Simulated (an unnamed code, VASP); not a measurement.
# TiS2 in two plane-wave programs, part 2 of 2

Aim: how closely do two programs agree when they are given the same cell, functional and k mesh? The cell is taken from a series of runs on this material, whose earlier steps may have relaxed, scaled, displaced or heated it; both programs get it as it stands.

VASP 6.6.1 and the unnamed code.

So far: The starting structure; the unnamed code: zone-centre phonons, PBE with D3(BJ).

## (3) VASP: zone-centre phonons, PBE with D3(BJ)

Level of this step: PBE with D3(BJ), no spin polarisation; plane waves and PAW (S, Ti_sv) (VASP).

The same cell, functional, mesh and smearing now go to VASP, with its own data sets.

Lines of VASP's logs that name or quote its potential files are left out.

INCAR

```
SYSTEM = TiS2
PREC = Accurate
ENCUT = 500
EDIFF = 1E-08
NELM = 120
ISMEAR = 1
SIGMA = 0.2
LREAL = .FALSE.
ALGO = Normal
GGA = PE
IVDW = 12
NBANDS = 18
LASPH = .TRUE.
LORBIT = 11
LWAVE = .FALSE.
LCHARG = .FALSE.
ISIF = 2
IBRION = 6
NFREE = 2
POTIM = 0.015
NSW = 1
GGA_COMPAT = .FALSE.
KPAR = 2
```

POSCAR

```
TiS2
1.0
    3.3311316359      0.0000000000      0.0000000000
   -1.6655658180      2.8848446200      0.0000000000
    0.0000000000      0.0000000000      5.3963090264
S Ti
2 1
Direct
    0.3333333333      0.6666666667      0.2654439117
    0.6666666667      0.3333333333      0.7345560883
    0.0000000000      0.0000000000      0.0000000000
```

KPOINTS

```
Automatic mesh
0
Gamma
15 15 8
0 0 0
```

Potentials, in the order of the species: S and Ti_sv (PBE family, release 64).

The run is started by

```bash
$ mpirun -np 2 vasp_std
```

Numbers of over 12 decimals in the logs are rounded to 6 here.

Log:

```text
[banner, memory and clock lines left out]
running    2 mpi-ranks, on    1 nodes
 distrk:  each k-point on    1 cores,    2 groups
 distr:  one band on    1 cores,    1 groups

 POSCAR found type information on POSCAR S Ti
 POSCAR found :  2 types and       3 ions
 LDA part: xc-table for (Slater+PW92), standard interpolation
 POSCAR, INCAR and KPOINTS ok, starting setup
 FFT: planning ... GRIDC
 FFT: planning ... GRID_SOFT
 FFT: planning ... GRID
 WAVECAR not read
 entering main loop
       N       E                     dE             d eps       ncg     rms          rms(c)
DAV:   1     0.207304008266E+03    0.20730E+03   -0.11604E+04  6912   0.133E+03
DAV:   2    -0.220200843436E+01   -0.20951E+03   -0.20389E+03  7240   0.350E+02
DAV:   3    -0.225039988955E+02   -0.20302E+02   -0.19826E+02  9912   0.102E+02
DAV:   4    -0.232412219460E+02   -0.73722E+00   -0.73588E+00  8978   0.186E+01
DAV:   5    -0.232660738532E+02   -0.24852E-01   -0.24844E-01 10270   0.321E+00    0.153E+01
DAV:   6    -0.208726878531E+02    0.23934E+01   -0.30113E+01  8416   0.462E+01    0.107E+01
DAV:   7    -0.200542432553E+02    0.81844E+00   -0.15886E+01  8790   0.298E+01    0.620E+00
DAV:   8    -0.198606104170E+02    0.19363E+00   -0.27998E+00  8226   0.138E+01    0.264E+00
DAV:   9    -0.198084527251E+02    0.52158E-01   -0.41215E-01  8584   0.520E+00    0.645E-01
DAV:  10    -0.198091359049E+02   -0.68318E-03   -0.17003E-02  7986   0.107E+00    0.339E-01
DAV:  11    -0.198105149032E+02   -0.13790E-02   -0.87636E-03 10324   0.676E-01    0.335E-01
DAV:  12    -0.198091247550E+02    0.13901E-02   -0.56278E-03  9608   0.538E-01    0.815E-02
DAV:  13    -0.198091407366E+02   -0.15982E-04   -0.17406E-04  7838   0.104E-01    0.467E-02
DAV:  14    -0.198091274889E+02    0.13248E-04   -0.51444E-05  9112   0.463E-02    0.104E-02
DAV:  15    -0.198091273871E+02    0.10182E-06   -0.16951E-06  8678   0.101E-02    0.742E-03
DAV:  16    -0.198091269176E+02    0.46952E-06   -0.32988E-06  8884   0.115E-02    0.226E-03
DAV:  17    -0.198091270004E+02   -0.82815E-07   -0.22114E-07  8126   0.421E-03    0.137E-03
DAV:  18    -0.198091269966E+02    0.38526E-08   -0.13223E-08  4654   0.111E-03
   1 F= -.21092420E+02 E0= -.21093094E+02  d E =0.202229E-02
[... from here on, the cycles between the ionic steps are left out ...]
   2 F= -.21091913E+02 E0= -.21092586E+02  d E =0.201808E-02
   3 F= -.21091913E+02 E0= -.21092586E+02  d E =0.201809E-02
   4 F= -.21091178E+02 E0= -.21091822E+02  d E =0.193177E-02
   5 F= -.21091128E+02 E0= -.21091830E+02  d E =0.210799E-02
   6 F= -.21092021E+02 E0= -.21092693E+02  d E =0.201590E-02
   7 F= -.21092021E+02 E0= -.21092693E+02  d E =0.201591E-02
   8 F= -.21090642E+02 E0= -.21091317E+02  d E =0.202544E-02
 Finite differences progress:
  Degree of freedom:   4/  4
  Displacement:        1/  2
  Total:               7/  8
 bond charge predicted
       N       E                     dE             d eps       ncg     rms          rms(c)
DAV:   1    -0.197792844957E+02    0.28063E-01   -0.24800E+00  8830   0.368E+01    0.444E-01
DAV:   2    -0.198070514635E+02   -0.27767E-01   -0.30670E-01  6922   0.466E+00    0.217E-01
DAV:   3    -0.198073713478E+02   -0.31988E-03   -0.59745E-03  9042   0.697E-01    0.128E-01
DAV:   4    -0.198073532381E+02    0.18110E-04   -0.13705E-03  8830   0.301E-01    0.832E-02
DAV:   5    -0.198073420511E+02    0.11187E-04   -0.31175E-04  8800   0.149E-01    0.327E-02
DAV:   6    -0.198073471722E+02   -0.51212E-05   -0.20936E-05  8372   0.393E-02    0.221E-02
DAV:   7    -0.198073475104E+02   -0.33811E-06   -0.27703E-06  8256   0.136E-02    0.786E-03
DAV:   8    -0.198073476180E+02   -0.10764E-06   -0.93699E-07  8280   0.760E-03    0.181E-03
DAV:   9    -0.198073476035E+02    0.14471E-07   -0.15956E-07  8066   0.317E-03    0.198E-03
DAV:  10    -0.198073476022E+02    0.13538E-08   -0.83357E-09  4378   0.646E-04
   9 F= -.21090642E+02 E0= -.21091317E+02  d E =0.202545E-02
 Finite differences progress:
  Degree of freedom:   4/  4
  Displacement:        2/  2
  Total:               8/  8
```

From OUTCAR (step 3):

```text
ion  position               nearest neighbor table
   1  0.333  0.667  0.265-   3 2.40   3 2.40   3 2.40
   2  0.667  0.333  0.735-   3 2.40   3 2.40   3 2.40
   3  0.000  0.000  0.000-   1 2.40   2 2.40   1 2.40   2 2.40   2 2.40   1 2.40

  LATTYP: Found a hexagonal cell.
 ALAT       =     3.3311316359
 C/A-ratio  =     1.6199627082

 Subroutine GETGRP returns: Found 12 space group operations
 (whereof 12 operations were pure point group operations)

The static configuration has the point symmetry D_3d.

 Found    192 irreducible k-points:

   k-points           NKPTS =    192   k-points in BZ     NKDIM =    192   number of bands    NBANDS=     18

   dimension x,y,z NGX =    24 NGY =   24 NGZ =   40
   dimension x,y,z NGXF=    48 NGYF=   48 NGZF=   80

   ENCUT  =  500.0 eV  36.75 Ry    6.06 a.u.   6.07  6.07  9.84*2*pi/ulx,y,z

   NELECT =      24.0000    total number of electrons

 k-points in reciprocal lattice and weights: Automatic mesh
   0.00000000  0.00000000  0.00000000       0.001
   0.06666667  0.00000000  0.00000000       0.003
   0.13333333  0.00000000  0.00000000       0.003
   0.20000000  0.00000000  0.00000000       0.003
   0.26666667  0.00000000  0.00000000       0.003
   0.33333333  0.00000000  0.00000000       0.003
   0.40000000  0.00000000  0.00000000       0.003
   0.46666667  0.00000000  0.00000000       0.003
   0.06666667  0.06666667  0.00000000       0.003
[...]
0.33333333  0.26666667  0.50000000       0.007
   0.33333333  0.33333333  0.50000000       0.001

 Edisp (eV)   -1.28329

 average (electrostatic) potential at core
       1 -84.6259       2 -84.6763       3 -74.9223

 E-fermi :   6.6351

 k-point     1 :       0.0000    0.0000    0.0000
  band No.  band energies     occupation
    ...
      5      -7.5957      2.00000
      6      -5.4843      2.00000
      7       0.7115      2.00000
      8       3.8568      2.00000
      9       3.8568      2.00000
     10       6.8693     -0.06996
     11       6.8693     -0.06996
     12       6.9876     -0.03184
     13       7.2237     -0.00026
     14       7.2237     -0.00026
    ...

 k-point     2 :       0.0667    0.0000    0.0000
  band No.  band energies     occupation
    ...
      7       0.7829      2.00000
      8       3.7535      2.00000
      9       3.8761      2.00000
     10       6.3037      2.04090
     11       6.5217      1.80948
     12       6.9330     -0.05625
     13       7.3458     -0.00001
     14       7.5383     -0.00000
     15       7.6646     -0.00000
     16      10.0186     -0.00000
    ...

 k-point     3 :       0.1333    0.0000    0.0000
  band No.  band energies     occupation
    ...
      8       3.4930      2.00000
      9       3.9272      2.00000
     10       5.3634      2.00000
     11       6.0627      2.00040
     12       6.6927      0.53463
     13       7.2864     -0.00004
     14       7.8878     -0.00000
     15       7.9338     -0.00000
     16      10.0153     -0.00000
     17      10.0999     -0.00000
    ...

 Edisp (eV)   -1.28329

  Total       0.60726     0.60726     0.63139    -0.00000    -0.00000    -0.00000
  in kB      18.76191    18.76191    19.50734    -0.00000    -0.00000    -0.00000
  external pressure =       19.01 kB  Pullay stress =        0.00 kB

  energy-cutoff  :      500.00
  volume of cell :       51.86
      direct lattice vectors                 reciprocal lattice vectors
     3.331131636  0.000000000  0.000000000     0.300198284  0.173319560  0.000000000
    -1.665565818  2.884844620  0.000000000     0.000000000  0.346639120  0.000000000
     0.000000000  0.000000000  5.396309026     0.000000000  0.000000000  0.185311848

 POSITION                                       TOTAL-FORCE (eV/Angst)
 -----------------------------------------------------------------------------------
     -0.00000      1.92323      1.43242         0.000000      0.000000     -0.116085
      1.66557      0.96161      3.96389         0.000000      0.000000     -0.120754
      0.00000      0.00000     -0.01500        -0.000000      0.000000      0.236839
 -----------------------------------------------------------------------------------
    total drift:                                0.000001     -0.000000      0.000588

  FREE ENERGIE OF THE ION-ELECTRON SYSTEM (eV)
  ---------------------------------------------------
  free  energy   TOTEN  =       -21.0906417687 eV

  energy  without entropy=      -21.0926672180  energy(sigma->0) =      -21.09131692

 Eigenvectors and eigenvalues of the dynamical matrix
 ----------------------------------------------------

   1 f  =   11.860071 THz    74.519023 2PiTHz  395.609380 cm-1    49.049290 meV
             X         Y         Z           dx          dy          dz
     -0.000000  1.923230  1.432417    -0.000000   -0.000000   -0.462092
      1.665566  0.961615  3.963892    -0.000000   -0.000000   -0.462092
      0.000000  0.000000  0.000000     0.000000    0.000000    0.756929

   2 f  =   10.562950 THz    66.368974 2PiTHz  352.342097 cm-1    43.684833 meV
             X         Y         Z           dx          dy          dz
     -0.000000  1.923230  1.432417     0.000000   -0.000000   -0.707107
      1.665566  0.961615  3.963892    -0.000000   -0.000000    0.707107
      0.000000  0.000000  0.000000     0.000000    0.000000    0.000000

   3 f  =    7.430448 THz    46.686883 2PiTHz  247.853073 cm-1    30.729851 meV
             X         Y         Z           dx          dy          dz
     -0.000000  1.923230  1.432417    -0.636213    0.308597    0.000000
      1.665566  0.961615  3.963892     0.636213   -0.308597   -0.000000
      0.000000  0.000000  0.000000     0.000000    0.000000    0.000000

   4 f  =    7.430448 THz    46.686883 2PiTHz  247.853073 cm-1    30.729851 meV
             X         Y         Z           dx          dy          dz
     -0.000000  1.923230  1.432417    -0.308597   -0.636213   -0.000000
      1.665566  0.961615  3.963892     0.308597    0.636213    0.000000
      0.000000  0.000000  0.000000     0.000000   -0.000000    0.000000

   5 f  =    5.600817 THz    35.190970 2PiTHz  186.823141 cm-1    23.163107 meV
             X         Y         Z           dx          dy          dz
     -0.000000  1.923230  1.432417     0.415248   -0.201413   -0.000000
      1.665566  0.961615  3.963892     0.415248   -0.201413    0.000000
      0.000000  0.000000  0.000000    -0.681674    0.330641   -0.000000

   6 f  =    5.600817 THz    35.190970 2PiTHz  186.823141 cm-1    23.163107 meV
             X         Y         Z           dx          dy          dz
     -0.000000  1.923230  1.432417     0.201413    0.415248   -0.000000
      1.665566  0.961615  3.963892     0.201413    0.415248    0.000000
      0.000000  0.000000  0.000000    -0.330641   -0.681674    0.000000

   7 f/i=    0.004748 THz     0.029831 2PiTHz    0.158369 cm-1     0.019635 meV
             X         Y         Z           dx          dy          dz
     -0.000000  1.923230  1.432417    -0.000000    0.000000   -0.535230
      1.665566  0.961615  3.963892    -0.000000    0.000000   -0.535230
      0.000000  0.000000  0.000000    -0.000000    0.000000   -0.653497

   8 f/i=    0.008251 THz     0.051841 2PiTHz    0.275218 cm-1     0.034123 meV
             X         Y         Z           dx          dy          dz
     -0.000000  1.923230  1.432417    -0.526945    0.096595    0.000000
      1.665566  0.961615  3.963892    -0.526945    0.096595    0.000000
      0.000000  0.000000  0.000000    -0.641987    0.117684    0.000000

   9 f/i=    0.008251 THz     0.051841 2PiTHz    0.275218 cm-1     0.034123 meV
             X         Y         Z           dx          dy          dz
     -0.000000  1.923230  1.432417     0.096595    0.526945    0.000000
      1.665566  0.961615  3.963892     0.096595    0.526945    0.000000
      0.000000  0.000000  0.000000     0.117684    0.641987    0.000000

 ELASTIC MODULI CONTR FROM IONIC RELAXATION (kBar)
 Direction    XX          YY          ZZ          XY          YZ          ZX
 --------------------------------------------------------------------------------
 XX        -413.3573   -279.7355   -613.0170      0.0000    219.1226     -0.0000
 YY        -279.7355   -413.3573   -613.0170      0.0000   -219.1226      0.0000
 ZZ        -613.0170   -613.0170  -1084.3852      0.0000     -0.0000      0.0000
 XY           0.0000      0.0000      0.0000    -66.8109      0.0000    219.1225
 YZ         219.1226   -219.1226     -0.0000      0.0000   -718.6664      0.0000
 ZX          -0.0000      0.0000      0.0000    219.1225      0.0000   -718.6655
 --------------------------------------------------------------------------------

 total charge
# of ion       s       p       d       tot
------------------------------------------
    1        1.359   2.381   0.000   3.740
    2        1.359   2.381   0.000   3.740
    3        2.194   6.207   1.855  10.256
--------------------------------------------------
tot          4.912  10.969   1.855  17.736

[... 3 further parts left out ...]
```

CONTCAR:

```
TiS2
   1.00000000000000
     3.3311316358999998    0.0000000000000000    0.0000000000000000
    -1.6655658179999999    2.8848446200000000    0.0000000000000000
     0.0000000000000000    0.0000000000000000    5.3963090264000000
  S               Ti
     2     1
Direct
     0.3333333332999970    0.6666666667000030    0.2654439116999967
     0.6666666667000030    0.3333333332999970    0.7345560883000033
     0.0000000000000000    0.0000000000000000   -0.0027796777253891
```

This run has no spin polarisation, so a moment on Ti, if there is one, isn't seen. The last energy, forces, stress and levels in OUTCAR belong to the last displaced cell, not to the cell of POSCAR.

Levels, forces or a CONTCAR printed for this step are those of its last displaced cell, not of the structure at rest.

## (4) Side by side

Known differences besides the potentials themselves: the cutoff is 420 eV in the unnamed code and 500 eV in VASP; the unnamed code takes the dispersion share of the force constants at frozen C6 weights, VASP differentiates the full forces; VASP uses finite displacements, the unnamed code perturbation theory. Total energies have different zeros and are not compared.

Compared:

```
                  quantity  unnamed  VASP  difference
optical mode 1 to 2 (cm⁻¹)   186.2  186.8     -0.33 %
optical mode 3 to 4 (cm⁻¹)   247.8  247.9     -0.04 %
     optical mode 5 (cm⁻¹)   352.3  352.3     +0.00 %
     optical mode 6 (cm⁻¹)   394.3  395.6     -0.33 %
```

Modes are paired by rising frequency, not by their patterns, so a pair may set unlike modes beside each other; they are those without the splitting of longitudinal modes.

## (5) Outcome

| Item | Value |
| --- | --- |
| r.m.s. difference of the optical zone-centre modes, each program's sorted by frequency (zone-centre phonons, PBE with D3(BJ)) | 0.65 cm⁻¹ |

What this shows: The r.m.s. difference of the optical zone-centre modes, each program's sorted by frequency is 0.65 cm⁻¹ (zone-centre phonons, PBE with D3(BJ)). Such differences can come from data sets, numerical settings and the points named under the comparisons, not from the functional's error against experiment.

[Lines on the potential files, build, host, timing and source positions are cut from VASP's logs without a mark.]

[Logs are printed without paths, hosts, clocks, repeated set-up lines and the standing remarks that a program may print on its own settings, such as how far it seeks lower states.]

[Hosts, paths, dates, database ids (printed as entryN), source tags and the programs' standing remarks are cut or masked in the printed files.]

[VASP runs that did not converge can be left out without a line of their own.]
